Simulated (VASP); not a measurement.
# BaRhO3 (Pm-3m) in VASP: a series of runs

BaRhO3 is run at these levels: PBEsol; tasks: single point.

Program: VASP 6.6.1. These are calculated values, not measurements. Logs are shortened: lines on timing, memory, paths and dates and some standing lists are left out, and cuts for length are marked.

### Step 1. The cell of the first run

The structure is cubic, space group Pm-3m (No. 221). Conventional cell: a = 3.924 Å, b = 3.924 Å, c = 3.924 Å, α = 90.00°, β = 90.00°, γ = 90.00°. Within 3.7 Å of Ba (site symmetry m-3m) lie 12 O at 2.77 Å and 8 Rh at 3.40 Å. Within 2.6 Å of Rh (site symmetry m-3m) lie 6 O at 1.96 Å. Within 2.6 Å of O (site symmetry 4/mmm) lie 2 Rh at 1.96 Å.

### Step 2. Single point, PBEsol

Input file INCAR:

```
PREC = Accurate
ENCUT = 600
EDIFF = 1E-6
ISMEAR = -1
SIGMA = 0.1
LREAL = F
LASPH = T
NELM = 120
ALGO = Normal
ISIF = 2
LWAVE = F
LCHARG = F
GGA = PS
NBANDS = 30
GGA_COMPAT = F
```

Input file KPOINTS:

```
regular mesh
0
Gamma
  6 6 6
```

Input file POSCAR:

```
BaRhO3
1.0
    3.9236505982      0.0000000000      0.0000000000
    0.0000000000      3.9236505982      0.0000000000
    0.0000000000      0.0000000000      3.9236505982
Ba Rh O
1 1 3
Direct
    0.0000000000      0.0000000000      0.0000000000
    0.5000000000      0.5000000000      0.5000000000
    0.5000000000      0.0000000000      0.5000000000
    0.0000000000      0.5000000000      0.5000000000
    0.5000000000      0.5000000000      0.0000000000
```

Potentials or basis: VASP PAW PBE potentials, release 64 (Ba_sv, Rh_sv_GW, O).

Run with:

```sh
> cat potpaw_PBE.64/Ba_sv/POTCAR potpaw_PBE.64/Rh_sv_GW/POTCAR potpaw_PBE.64/O/POTCAR > POTCAR
> mpirun -np 1 vasp_std > vasp.out
```

OUTCAR:

```text
PREC = Accurate
   ENCUT = 600
   EDIFF = 1E-6
   ISMEAR = -1
   LREAL = F
   LASPH = T
   NELM = 120
   ISIF = 2
   GGA = PS

 ion  position               nearest neighbor table
   1  0.000  0.000  0.000-   3 2.77   4 2.77   5 2.77   3 2.77   4 2.77   4 2.77   5 2.77   4 2.77
                             3 2.77   5 2.77   3 2.77   5 2.77   2 3.40   2 3.40   2 3.40   2 3.40
   2  0.500  0.500  0.500-   3 1.96   4 1.96   5 1.96   5 1.96   3 1.96   4 1.96   1 3.40   1 3.40
                             1 3.40   1 3.40   1 3.40   1 3.40   1 3.40   1 3.40
   3  0.500  0.000  0.500-   2 1.96   2 1.96   1 2.77   1 2.77   1 2.77   1 2.77
   4  0.000  0.500  0.500-   2 1.96   2 1.96   1 2.77   1 2.77   1 2.77   1 2.77
   5  0.500  0.500  0.000-   2 1.96   2 1.96   1 2.77   1 2.77   1 2.77   1 2.77

  LATTYP: Found a simple cubic cell.
 ALAT       =     3.9236505982

  Lattice vectors:

 A1 = (   3.9236505982,   0.0000000000,   0.0000000000)
 A2 = (   0.0000000000,   3.9236505982,   0.0000000000)
 A3 = (   0.0000000000,   0.0000000000,   3.9236505982)

Analysis of symmetry for initial positions (statically):
=====================================================================
 Subroutine PRICEL returns:
 Original cell was already a primitive cell.

 Routine SETGRP: Setting up the symmetry group for a
 simple cubic supercell.

 Subroutine GETGRP returns: Found 48 space group operations
 (whereof 48 operations were pure point group operations)
 out of a pool of 48 trial point group operations.

The static configuration has the point symmetry O_h .

Analysis of symmetry for dynamics (positions and initial velocities):
=====================================================================
 Subroutine PRICEL returns:
 Original cell was already a primitive cell.

 Routine SETGRP: Setting up the symmetry group for a
 simple cubic supercell.

 Subroutine GETGRP returns: Found 48 space group operations
 (whereof 48 operations were pure point group operations)
 out of a pool of 48 trial point group operations.

The dynamic configuration has the point symmetry O_h .

 Subroutine INISYM returns: Found 48 space group operations
 (whereof 48 operations are pure point group operations),
 and found     1 'primitive' translations

----------------------------------------------------------------------------------------

                                     Primitive cell

  volume of cell :      60.4047

  direct lattice vectors                    reciprocal lattice vectors
     3.923650598  0.000000000  0.000000000     0.254864692  0.000000000  0.000000000
     0.000000000  3.923650598  0.000000000     0.000000000  0.254864692  0.000000000
     0.000000000  0.000000000  3.923650598     0.000000000  0.000000000  0.254864692

  length of vectors
     3.923650598  3.923650598  3.923650598     0.254864692  0.254864692  0.254864692

  position of ions in fractional coordinates (direct lattice)
     0.000000000  0.000000000  0.000000000
     0.500000000  0.500000000  0.500000000
     0.500000000  0.000000000  0.500000000
     0.000000000  0.500000000  0.500000000
     0.500000000  0.500000000  0.000000000

  ion indices of the primitive-cell ions
   primitive index   ion index
                 1           1
                 2           2
                 3           3
                 4           4
                 5           5

----------------------------------------------------------------------------------------

 KPOINTS: regular mesh

Automatic generation of k-mesh.
 Grid dimensions read from file:
 generate k-points for:    6    6    6

 Generating k-lattice:

  Cartesian coordinates                     Fractional coordinates (reciprocal lattice)
     0.042477449  0.000000000  0.000000000     0.166666667  0.000000000  0.000000000
     0.000000000  0.042477449  0.000000000     0.000000000  0.166666667  0.000000000
     0.000000000  0.000000000  0.042477449     0.000000000  0.000000000  0.166666667

  Length of vectors
     0.042477449  0.042477449  0.042477449

  Shift w.r.t. Gamma in fractional coordinates (k-lattice)
     0.000000000  0.000000000  0.000000000

 Subroutine IBZKPT returns following result:
 ===========================================

 Found     20 irreducible k-points:

 Following reciprocal coordinates:
            Coordinates               Weight
  0.000000  0.000000  0.000000      1.000000
  0.166667  0.000000  0.000000      6.000000
  0.333333  0.000000  0.000000      6.000000
  0.500000  0.000000  0.000000      3.000000
  0.166667  0.166667  0.000000     12.000000
  0.333333  0.166667  0.000000     24.000000
[... 12 lines left out ...]
  0.500000  0.500000  0.333333      6.000000
  0.500000  0.500000  0.500000      1.000000
   k-points           NKPTS =     20   k-points in BZ     NKDIM =     20   number of bands    NBANDS=     30
   number of dos      NEDOS =    301   number of ions     NIONS =      5
   total plane-waves  NPLWV =  32768
   dimension x,y,z NGX =    32 NGY =   32 NGZ =   32
   dimension x,y,z NGXF=    64 NGYF=   64 NGZF=   64
   ions per type =               1   1   3
   NGX,Y,Z   is equivalent  to a cutoff of  13.56, 13.56, 13.56 a.u.
   NGXF,Y,Z  is equivalent  to a cutoff of  27.12, 27.12, 27.12 a.u.
 SYSTEM =  unknown system
   PREC   = accura    normal or accurate (medium, high low for compatibility)
   ISTART =      0    job   : 0-new  1-cont  2-samecut
   ICHARG =      2    charge: 1-file 2-atom 10-const
   ISPIN  =      1    spin polarized calculation?
   LNONCOLLINEAR =      F non collinear calculations
   LSORBIT =      F    spin-orbit coupling
   LASPH  =      T    aspherical Exc in radial PAW
   ENCUT  =  600.0 eV  44.10 Ry    6.64 a.u.   7.84  7.84  7.84*2*pi/ulx,y,z
   NELM   =    120;   NELMIN=  2; NELMDL= -5     # of ELM steps
   EDIFF  = 0.1E-05   stopping-criterion for ELM
   LREAL  =      F    real-space projection
[... 7 lines left out ...]
   TEBEG  =    0.0;   TEEND  =   0.0 temperature during run
   PSTRESS=    0.0 pullay stress
   NELECT =      45.0000    total number of electrons
   NUPDOWN=      -1.0000    fix difference up-down
   EMIN   =  10.00;   EMAX   =-10.00  energy-range for DOS
   EFERMI =   0.00;   METHOD = LEGACY
   ISMEAR =    -1;   SIGMA  =   0.10  broadening in eV -4-tet -1-fermi 0-gaus
   EFERMI_NEDOS =   21; number of points for ismear=-14 and -15
   IALGO  =     38    algorithm
   IMIX   =      4    mixing-type and parameters
     AMIX     =   0.40;   BMIX     =  1.00
     AMIX_MAG =   1.60;   BMIX_MAG =  1.00
  volume/ion in A,a.u.               =      12.08        81.53
  Fermi-wavevector in a.u.,A,eV,Ry     =   1.484073  2.804492 29.966471  2.202473
  Thomas-Fermi vector in A             =   2.597656
   LORBIT       =      0    0 simple, 1 ext, 2 COOP (PROOUT), +10 PAW based schemes
   GGA     = PS    functional components
   LHFCALC =     F    Hartree Fock is set to
   AEXX    =    0.0000 exact exchange contribution
   IVDW    =     0    specifies the selected vdW correction
   LEPSILON=     F    determine dielectric tensor
   LRPA    =     F    only Hartree local field effects (RPA)
 non-spin polarized calculation
  energy-cutoff  :      600.00
  volume of cell :       60.40
 maximum number of plane-waves:      2040
 NGX is ok and might be reduce to    32
   NGX = 15   NGY = 15   NGZ = 15

 number of electron      44.9999977 magnetization

 Free energy of the ion-electron system (eV)
  ---------------------------------------------------
  ext. energy  EPLUGINS =         0.00000000
  ---------------------------------------------------
  free energy    TOTEN  =       -33.05435756 eV

  energy without entropy =      -32.90444653  energy(sigma->0) =      -32.97940205

 E-fermi :   5.5193     XC(G=0): -12.1820

 val. band max:        5.5114170291   @ k =   0.1667   0.1667   0.0000
 cond. band min:       5.5319024753   @ k =   0.5000   0.1667   0.1667
 fundamental gap:      0.0204854462
 Fermi energy:         5.5193334363

 k-point     1 :       0.0000    0.0000    0.0000
  band No.  band energies     occupation
      1     -74.3745      2.00000
      2     -42.2749      2.00000
      3     -42.2749      2.00000
      4     -42.2749      2.00000
      5     -20.3075      2.00000
      6     -13.2207      2.00000
[... 22 lines left out ...]
     29      13.0508      0.00000
     30      13.0508      0.00000

 k-point     2 :       0.1667    0.0000    0.0000
  band No.  band energies     occupation
      1     -74.3745      2.00000
      2     -42.2778      2.00000
      3     -42.2748      2.00000
      4     -42.2748      2.00000
      5     -20.2652      2.00000
      6     -13.2617      2.00000
[... 22 lines left out ...]
     29      12.9681      0.00000
     30      13.3942      0.00000

 k-point     3 :       0.3333    0.0000    0.0000
  band No.  band energies     occupation
      1     -74.3744      2.00000
      2     -42.2833      2.00000
      3     -42.2745      2.00000
      4     -42.2745      2.00000
      5     -20.1777      2.00000
      6     -13.4476      2.00000
[... 22 lines left out ...]
     29      14.0186      0.00000
     30      14.0271      0.00000

 k-point     4 :       0.5000    0.0000    0.0000
  band No.  band energies     occupation
      1     -74.3744      2.00000
      2     -42.2863      2.00000
      3     -42.2744      2.00000
      4     -42.2744      2.00000
      5     -20.1324      2.00000
      6     -13.5615      2.00000
[... 484 lines left out ...]
     29      13.7761      0.00000
     30      14.7891      0.00000

 k-point    19 :       0.5000    0.5000    0.3333
  band No.  band energies     occupation
      1     -74.3741      2.00000
      2     -42.2849      2.00000
      3     -42.2849      2.00000
      4     -42.2821      2.00000
      5     -19.9500      2.00000
      6     -12.4256      2.00000
[... 22 lines left out ...]
     29      14.1848      0.00000
     30      15.2670      0.00000

 k-point    20 :       0.5000    0.5000    0.5000
  band No.  band energies     occupation
      1     -74.3740      2.00000
      2     -42.2847      2.00000
      3     -42.2847      2.00000
      4     -42.2847      2.00000
      5     -19.9271      2.00000
      6     -12.2304      2.00000
[... 22 lines left out ...]
     29      15.0984      0.00000
     30      15.0984      0.00000

------------------------ aborting loop because EDIFF is reached ----------------------------------------

  FORCE on cell =-STRESS in cart. coord.  units (eV):
  Direction    XX          YY          ZZ          XY          YZ          ZX
  --------------------------------------------------------------------------------------
  -------------------------------------------------------------------------------------
  Total        4.0685950      4.0685950      4.0685950      0.0000000     -0.0000000      0.0000000
  in kB      107.9155585    107.9155585    107.9155585      0.0000000     -0.0000000      0.0000000
  external PRESSURE =     107.9155585 kB  Pullay stress =       0.0000000 kB

 VOLUME and BASIS-vectors are now :
 -----------------------------------------------------------------------------
  energy-cutoff  :      600.00
  volume of cell :       60.40
      direct lattice vectors                 reciprocal lattice vectors
     3.923650598  0.000000000  0.000000000     0.254864692  0.000000000  0.000000000
     0.000000000  3.923650598  0.000000000     0.000000000  0.254864692  0.000000000
     0.000000000  0.000000000  3.923650598     0.000000000  0.000000000  0.254864692

 POSITION                                       TOTAL-FORCE (eV/Angst)
 -----------------------------------------------------------------------------------
      0.00000      0.00000      0.00000         0.000000      0.000000      0.000000
      1.96183      1.96183      1.96183         0.000000      0.000000      0.000000
      1.96183      0.00000      1.96183         0.000000      0.000000      0.000000
      0.00000      1.96183      1.96183         0.000000      0.000000      0.000000
      1.96183      1.96183      0.00000         0.000000      0.000000      0.000000
 -----------------------------------------------------------------------------------
    total drift:                                0.000000     -0.000000     -0.000000

  FREE ENERGIE OF THE ION-ELECTRON SYSTEM (eV)
  ---------------------------------------------------
  free  energy   TOTEN  =       -33.0543575591 eV

  energy  without entropy=      -32.9044465333  energy(sigma->0) =      -32.97940205
```

It took 50 s on 1 thread of Intel Xeon Platinum 8259CL at 2.50GHz (Skylake/Cascade Lake), shared host; peak memory 0.22 GiB.

What came out:

```
Free energy            : -33.0544 eV
Pressure               : 10.8 GPa
Band gap on the k mesh : zero (an odd number of electrons rules out a gap without spin polarisation)
```

Levels at points of the mesh, in eV from the Fermi level:
```tsv
k point	band 21	band 22	band 23	band 24	band 25	band 26
(0.00, 0.00, 0.00)	-1.72	-1.72	-1.72	-0.75	-0.75	3.82
(0.50, 0.00, 0.00)	-2.50	-0.73	-0.01	-0.01	2.57	6.01
(0.50, 0.50, 0.00)	-0.21	-0.21	0.05	0.79	5.22	6.85
(0.50, 0.50, 0.50)	0.68	0.68	0.68	5.22	5.22	5.58
```

Caveat: the cell stands under pressure; the PAW data sets were made with another functional, which shifts forces and pressure a little; spin-orbit coupling is left out, which moves the levels of the heavy elements; an odd number of electrons without spin polarisation forces a metal; a magnetic or distorted state may lie lower.

### Step 3. Single point, PBEsol

This run uses another cell than the first one, of 13.18 Å³/atom.

Input file INCAR:

```
SYSTEM = BaRhO3
PREC     = Accurate       ! precision mode
ENCUT    = 600            ! plane-wave cutoff, eV
EDIFF    = 1E-6           ! SCF threshold, eV
ISMEAR   = -1             ! smearing method
SIGMA    = 0.1            ! smearing width, eV
LREAL    = .FALSE.        ! projectors in reciprocal space
LASPH    = .TRUE.         ! aspherical terms in the spheres
NELM     = 120            ! most SCF steps
ALGO     = Normal         ! electronic algorithm
ISIF     = 2              ! what is computed and relaxed
LWAVE    = .FALSE.        ! write WAVECAR
LCHARG   = .FALSE.        ! write CHGCAR
GGA      = PS             ! functional
NBANDS   = 30             ! bands
GGA_COMPAT= .FALSE.
```

Input file KPOINTS:

```
regular mesh
0
G
  6 6 6
  0 0 0
```

Changes to POSCAR since step 2:

```diff
@@ -2,5 +2,5 @@
 1.0
-    3.9236505982      0.0000000000      0.0000000000
-    0.0000000000      3.9236505982      0.0000000000
-    0.0000000000      0.0000000000      3.9236505982
+    4.0391177435      0.0000000000      0.0000000000
+    0.0000000000      4.0391177435      0.0000000000
+    0.0000000000      0.0000000000      4.0391177435
 Ba Rh O
```

Potentials or basis: VASP PAW PBE potentials, release 64 (Ba_sv, Rh_sv_GW, O).

Run with:

```sh
> cat potpaw_PBE.64/Ba_sv/POTCAR potpaw_PBE.64/Rh_sv_GW/POTCAR potpaw_PBE.64/O/POTCAR > POTCAR
> mpirun -np 1 vasp_std > vasp.out
```

Wall time 44 s (1 thread of Intel Xeon 6975P-C (Granite Rapids), shared host); peak memory 0.22 GiB.

The run converged. Its results:

```yaml
Free_energy: -33.1579 eV
Pressure: -4.6 GPa
Band_gap_on_the_k_mesh: zero (an odd number of electrons rules out a gap without spin polarisation)
```

Levels at points of the mesh, in eV from the Fermi level:
```
           k point  band 20  band 21  band 22  band 23  band 24  band 25  band 26  band 27
(0.00, 0.00, 0.00)    -2.22    -1.50    -1.50    -1.50    -0.81    -0.81     3.99     3.99
(0.50, 0.00, 0.00)    -2.13    -2.13    -0.80     0.03     0.03     2.17     5.93     6.41
(0.50, 0.50, 0.00)    -1.24    -0.15    -0.15     0.07     0.54     4.65     6.60     7.04
(0.50, 0.50, 0.50)    -1.15     0.58     0.58     0.58     4.65     4.65     5.48     5.48
```

Caveat: the cell stands under tension; the PAW data sets were made with another functional, which shifts forces and pressure a little; spin-orbit coupling is left out, which moves the levels of the heavy elements; an odd number of electrons without spin polarisation forces a metal; a magnetic or distorted state may lie lower.

The gap in the log of VASP goes by the Fermi energy; the results here count the filled bands.